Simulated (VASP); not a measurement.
# NbRu (R-3m) in VASP: further runs, part 3 of 3

VASP 6.6.1. Earlier steps stand in the parts before.

## (6) Single point, PBEsol

Input file INCAR:

```
SYSTEM = NbRu
ALGO = Fast
EDIFF = 1E-7
ENCUT = 520
GGA = PS
ISIF = 2
ISMEAR = 0
LASPH = .TRUE.
LCHARG = .TRUE.
LELF = .TRUE.
LREAL = .FALSE.
LVHAR = .TRUE.
LWAVE = .FALSE.
NBANDS = 20
NELM = 80
PREC = Accurate
SIGMA = 0.15
```

Input file KPOINTS:

```
k-points
0
G
  16 16 16
  0 0 0
```

Input file POSCAR:

```
NbRu
1.0
    3.2903130600      0.6224916600      0.6224916600
    0.6224916600      3.2903130600      0.6224916600
    0.6224916600      0.6224916600      3.2903130600
Nb Ru
1 1
Direct
    0.0000000000      0.0000000000      0.0000000000
    0.5000000000      0.5000000000      0.5000000000
```

Potentials or basis: VASP PAW PBE potentials, release 64 (Nb_sv, Ru_pv).

Launch:

```bash
$ cat potpaw_PBE.64/Nb_sv/POTCAR potpaw_PBE.64/Ru_pv/POTCAR > POTCAR
$ mpirun -np 1 vasp_std > vasp.out
```

OUTCAR:

```text
SYSTEM = NbRu
   EDIFF = 1E-7
   ENCUT = 520
   GGA = PS
   ISIF = 2
   ISMEAR = 0
   LASPH = .TRUE.
   LREAL = .FALSE.
   NELM = 80
   PREC = Accurate

 ion  position               nearest neighbor table
   1  0.000  0.000  0.000-   2 2.54   2 2.54   2 2.54   2 2.54   2 2.54   2 2.54
   2  0.500  0.500  0.500-   1 2.54   1 2.54   1 2.54   1 2.54   1 2.54   1 2.54

  LATTYP: Found a trigonal (rhomboedric) cell.
 ALAT       =     3.4060463541
 COS(alpha) =     0.3865030675

  Lattice vectors:

 A1 = (   3.2903130600,   0.6224916600,   0.6224916600)
 A2 = (   0.6224916600,   3.2903130600,   0.6224916600)
 A3 = (   0.6224916600,   0.6224916600,   3.2903130600)

Analysis of symmetry for initial positions (statically):
=====================================================================
 Subroutine PRICEL returns:
 Original cell was already a primitive cell.

 Routine SETGRP: Setting up the symmetry group for a
 trigonal (rhombohedral) supercell.

 Subroutine GETGRP returns: Found 12 space group operations
 (whereof 12 operations were pure point group operations)
 out of a pool of 12 trial point group operations.

The static configuration has the point symmetry D_3d.

Analysis of symmetry for dynamics (positions and initial velocities):
=====================================================================
 Subroutine PRICEL returns:
 Original cell was already a primitive cell.

 Routine SETGRP: Setting up the symmetry group for a
 trigonal (rhombohedral) supercell.

 Subroutine GETGRP returns: Found 12 space group operations
 (whereof 12 operations were pure point group operations)
 out of a pool of 12 trial point group operations.

The dynamic configuration has the point symmetry D_3d.

 Subroutine INISYM returns: Found 12 space group operations
 (whereof 12 operations are pure point group operations),
 and found     1 'primitive' translations

----------------------------------------------------------------------------------------

                                     Primitive cell

  volume of cell :      32.2789

  direct lattice vectors                    reciprocal lattice vectors
     3.290313060  0.622491660  0.622491660     0.323389376 -0.051448310 -0.051448310
     0.622491660  3.290313060  0.622491660    -0.051448310  0.323389376 -0.051448310
     0.622491660  0.622491660  3.290313060    -0.051448310 -0.051448310  0.323389376

  length of vectors
     3.406046354  3.406046354  3.406046354     0.331473296  0.331473296  0.331473296

  position of ions in fractional coordinates (direct lattice)
     0.000000000  0.000000000  0.000000000
     0.500000000  0.500000000  0.500000000

  ion indices of the primitive-cell ions
   primitive index   ion index
                 1           1
                 2           2

----------------------------------------------------------------------------------------

 KPOINTS: k-points

Automatic generation of k-mesh.
 Grid dimensions read from file:
 generate k-points for:   16   16   16

 Generating k-lattice:

  Cartesian coordinates                     Fractional coordinates (reciprocal lattice)
     0.020211836 -0.003215519 -0.003215519     0.062500000 -0.000000000 -0.000000000
    -0.003215519  0.020211836 -0.003215519    -0.000000000  0.062500000 -0.000000000
    -0.003215519 -0.003215519  0.020211836    -0.000000000 -0.000000000  0.062500000

  Length of vectors
     0.020717081  0.020717081  0.020717081

  Shift w.r.t. Gamma in fractional coordinates (k-lattice)
     0.000000000  0.000000000  0.000000000

 Subroutine IBZKPT returns following result:
 ===========================================

 Found    417 irreducible k-points:

 Following reciprocal coordinates:
            Coordinates               Weight
  0.000000  0.000000  0.000000      1.000000
  0.062500 -0.000000 -0.000000      6.000000
  0.125000 -0.000000 -0.000000      6.000000
  0.187500 -0.000000  0.000000      6.000000
  0.250000 -0.000000 -0.000000      6.000000
  0.312500 -0.000000 -0.000000      6.000000
[... 16 lines left out ...]
 -0.125000  0.062500  0.000000     12.000000
 -0.062500  0.062500  0.000000      6.000000
 [... further k-points ...]
   k-points           NKPTS =    417   k-points in BZ     NKDIM =    417   number of bands    NBANDS=     20
   number of dos      NEDOS =    301   number of ions     NIONS =      2
   total plane-waves  NPLWV =  21952
   dimension x,y,z NGX =    28 NGY =   28 NGZ =   28
   dimension x,y,z NGXF=    56 NGYF=   56 NGZF=   56
   ions per type =               1   1
   NGX,Y,Z   is equivalent  to a cutoff of  13.67, 13.67, 13.67 a.u.
   NGXF,Y,Z  is equivalent  to a cutoff of  27.33, 27.33, 27.33 a.u.
 SYSTEM =  NbRu
   PREC   = accura    normal or accurate (medium, high low for compatibility)
   ISTART =      0    job   : 0-new  1-cont  2-samecut
   ICHARG =      2    charge: 1-file 2-atom 10-const
   ISPIN  =      1    spin polarized calculation?
   LNONCOLLINEAR =      F non collinear calculations
   LSORBIT =      F    spin-orbit coupling
   LASPH  =      T    aspherical Exc in radial PAW
   ENCUT  =  520.0 eV  38.22 Ry    6.18 a.u.   6.33  6.33  6.33*2*pi/ulx,y,z
   NELM   =     80;   NELMIN=  2; NELMDL= -5     # of ELM steps
   EDIFF  = 0.1E-06   stopping-criterion for ELM
   LREAL  =      F    real-space projection
   EDIFFG = 0.1E-05   stopping-criterion for IOM
   NSW    =      0    number of steps for IOM
   IBRION =     -1    ionic relax: 0-MD 1-quasi-New 2-CG
   NFREE  =      0    steps in history (QN), initial steepest desc. (CG)
   ISIF   =      2    stress and relaxation
   ISYM   =      2    0-nonsym 1-usesym 2-fastsym
   POTIM  = 0.5000    time-step for ionic-motion
   TEBEG  =    0.0;   TEEND  =   0.0 temperature during run
   PSTRESS=    0.0 pullay stress
   NELECT =      27.0000    total number of electrons
   NUPDOWN=      -1.0000    fix difference up-down
   EMIN   =  10.00;   EMAX   =-10.00  energy-range for DOS
   EFERMI =   0.00;   METHOD = LEGACY
   ISMEAR =     0;   SIGMA  =   0.15  broadening in eV -4-tet -1-fermi 0-gaus
   EFERMI_NEDOS =   21; number of points for ismear=-14 and -15
   IALGO  =     68    algorithm
   IMIX   =      4    mixing-type and parameters
     AMIX     =   0.40;   BMIX     =  1.00
     AMIX_MAG =   1.60;   BMIX_MAG =  1.00
  volume/ion in A,a.u.               =      16.14       108.91
  Fermi-wavevector in a.u.,A,eV,Ry     =   1.542492  2.914888 32.372107  2.379283
  Thomas-Fermi vector in A             =   2.648289
   LORBIT       =      0    0 simple, 1 ext, 2 COOP (PROOUT), +10 PAW based schemes
   GGA     = PS    functional components
   LHFCALC =     F    Hartree Fock is set to
   AEXX    =    0.0000 exact exchange contribution
   IVDW    =     0    specifies the selected vdW correction
   LEPSILON=     F    determine dielectric tensor
   LRPA    =     F    only Hartree local field effects (RPA)
 non-spin polarized calculation
 RMM-DIIS sequential band-by-band and
 Gauss-broadening in eV      SIGMA  =   0.15
  energy-cutoff  :      520.00
  volume of cell :       32.28
 maximum number of plane-waves:       880
 NGX is ok and might be reduce to    28
   NGX = 13   NGY = 13   NGZ = 13

 number of electron      27.0000000 magnetization

 Free energy of the ion-electron system (eV)
  ---------------------------------------------------
  ext. energy  EPLUGINS =         0.00000000
  ---------------------------------------------------
  free energy    TOTEN  =       -20.31510424 eV

  energy without entropy =      -20.29934511  energy(sigma->0) =      -20.30722467

 E-fermi :  11.7284     XC(G=0): -13.1095

 val. band max:       11.7268618591   @ k =  -0.1875   0.3750   0.1875
 cond. band min:      11.7365788770   @ k =  -0.3125  -0.3750   0.0625
 fundamental gap:      0.0097170179
 Fermi energy:        11.7283835312

 k-point     1 :       0.0000    0.0000    0.0000
  band No.  band energies     occupation
      1     -43.3413      2.00000
      2     -30.7037      2.00000
      3     -30.7037      2.00000
      4     -30.5787      2.00000
      5     -19.3541      2.00000
      6     -19.3541      2.00000
[... 12 lines left out ...]
     19      19.4287      0.00000
     20      23.4006      0.00000
[... 507 lines left out ...]
 k-point    24 :      -0.0625    0.0625    0.0000
  band No.  band energies     occupation
      1     -43.3413      2.00000
      2     -30.7042      2.00000
      3     -30.7003      2.00000
      4     -30.5802      2.00000
      5     -19.3789      2.00000
      6     -19.3603      2.00000
[... 12 lines left out ...]
     19      19.8157      0.00000
     20      23.1945      0.00000

 [... further k-points ...]

------------------------ aborting loop because EDIFF is reached ----------------------------------------

  FORCE on cell =-STRESS in cart. coord.  units (eV):
  Direction    XX          YY          ZZ          XY          YZ          ZX
  --------------------------------------------------------------------------------------
  -------------------------------------------------------------------------------------
  Total        1.7826229      1.7826229      1.7826229     -0.5635234     -0.5635234     -0.5635234
  in kB       88.4811745     88.4811745     88.4811745    -27.9707032    -27.9707032    -27.9707032
  external PRESSURE =      88.4811745 kB  Pullay stress =       0.0000000 kB

 VOLUME and BASIS-vectors are now :
 -----------------------------------------------------------------------------
  energy-cutoff  :      520.00
  volume of cell :       32.28
      direct lattice vectors                 reciprocal lattice vectors
     3.290313060  0.622491660  0.622491660     0.323389376 -0.051448310 -0.051448310
     0.622491660  3.290313060  0.622491660    -0.051448310  0.323389376 -0.051448310
     0.622491660  0.622491660  3.290313060    -0.051448310 -0.051448310  0.323389376

 POSITION                                       TOTAL-FORCE (eV/Angst)
 -----------------------------------------------------------------------------------
      0.00000      0.00000      0.00000        -0.000000     -0.000000      0.000000
      2.26765      2.26765      2.26765         0.000000      0.000000     -0.000000
 -----------------------------------------------------------------------------------
    total drift:                                0.000000      0.000000      0.000000

  FREE ENERGIE OF THE ION-ELECTRON SYSTEM (eV)
  ---------------------------------------------------
  free  energy   TOTEN  =       -20.3151042364 eV

  energy  without entropy=      -20.2993451059  energy(sigma->0) =      -20.30722467
```

stdout:

```text
POSCAR found type information on POSCAR NbRu
 POSCAR found :  2 types and       2 ions
 scaLAPACK will be used
[... 40 lines left out ...]
 num prob  num prob  num prob  num prob  num prob  num prob  num prob  num prob  num prob  num prob  num prob  num prob  num prob  num prob  num prob  num prob  num prob  num prob  num prob  num prob  num prob  num prob  num prob  num prob  num prob  num prob  num prob  num prob  num prob  num prob  num prob  num prob  num prob  num prob  num prob  num prob  num prob WARNING in EDDRMM: call to ZHEGV failed, returncode =   6  3     14
 num prob  num prob  num prob  num prob  num prob  num prob  num prob  num prob  num prob  num prob  num prob  num prob WARNING in EDDRMM: call to ZHEGV failed, returncode =   6  3     14
 num prob  num prob WARNING in EDDRMM: call to ZHEGV failed, returncode =   6  3     16
 num prob  num prob RMM:  23    -0.203151042364E+02   -0.90306E-07   -0.47686E-07 15878   0.358E-03
```

Wall time 4.1 min (1 thread of Intel Xeon 6975P-C (Granite Rapids), shared host); peak memory 0.37 GiB.

Results:

```
Free energy            : -20.3151 eV
Pressure               : 8.8 GPa
Band gap on the k mesh : zero (an odd number of electrons rules out a gap without spin polarisation)
```

Stress tensor (GPa, compression positive):
```
 8.85 -2.80 -2.80
-2.80  8.85 -2.80
-2.80 -2.80  8.85
```

Caveat: the cell stands under pressure; the PAW data sets were made with another functional, which shifts forces and pressure a little.

## (7) Summary

| cell | further INCAR settings | gap on the mesh (eV) | pressure (GPa) |
| --- | --- | --- | --- |
| a = 3.274 Å, angles 75.7°, 2 atoms | ALGO = Fast; EDIFF = 1e-07; NBANDS = 20 | none | 2.1 |
| a = 3.348 Å, angles 105.7°, 2 atoms | ALGO = Fast; EDIFF = 1e-06; NBANDS = 20 | none | 73.6 |
| a = 3.202 Å, angles 95.9°, 2 atoms | ALGO = Fast; EDIFF = 1e-06; NBANDS = 20 | none | -4.9 |
| a = 3.208 Å, angles 82.7°, 2 atoms | ALGO = Fast; EDIFF = 1e-06; NBANDS = 20 | none | -5.4 |
| a = 3.406 Å, angles 67.3°, 2 atoms | ALGO = Fast; EDIFF = 1e-07; NBANDS = 20 | none | 8.8 |

Alike in all rows: task single point; level PBEsol; potentials or basis VASP PAW PBE potentials, release 64 (Nb_sv, Ru_pv); no spin polarisation; k mesh 16 × 16 × 16; cutoff (eV) 520; smearing gaussian 0.15 eV.

Caveats: the PAW data sets were made with another functional, which shifts forces and pressure a little; the cell stands under pressure (at least some runs); the cell stands under tension (at least some runs); atoms lie so close that the PAW spheres overlap strongly, which falsifies energies and pressures (at least some runs).

Total energies depend on the potentials used, so only differences within one code and one set of settings carry meaning.
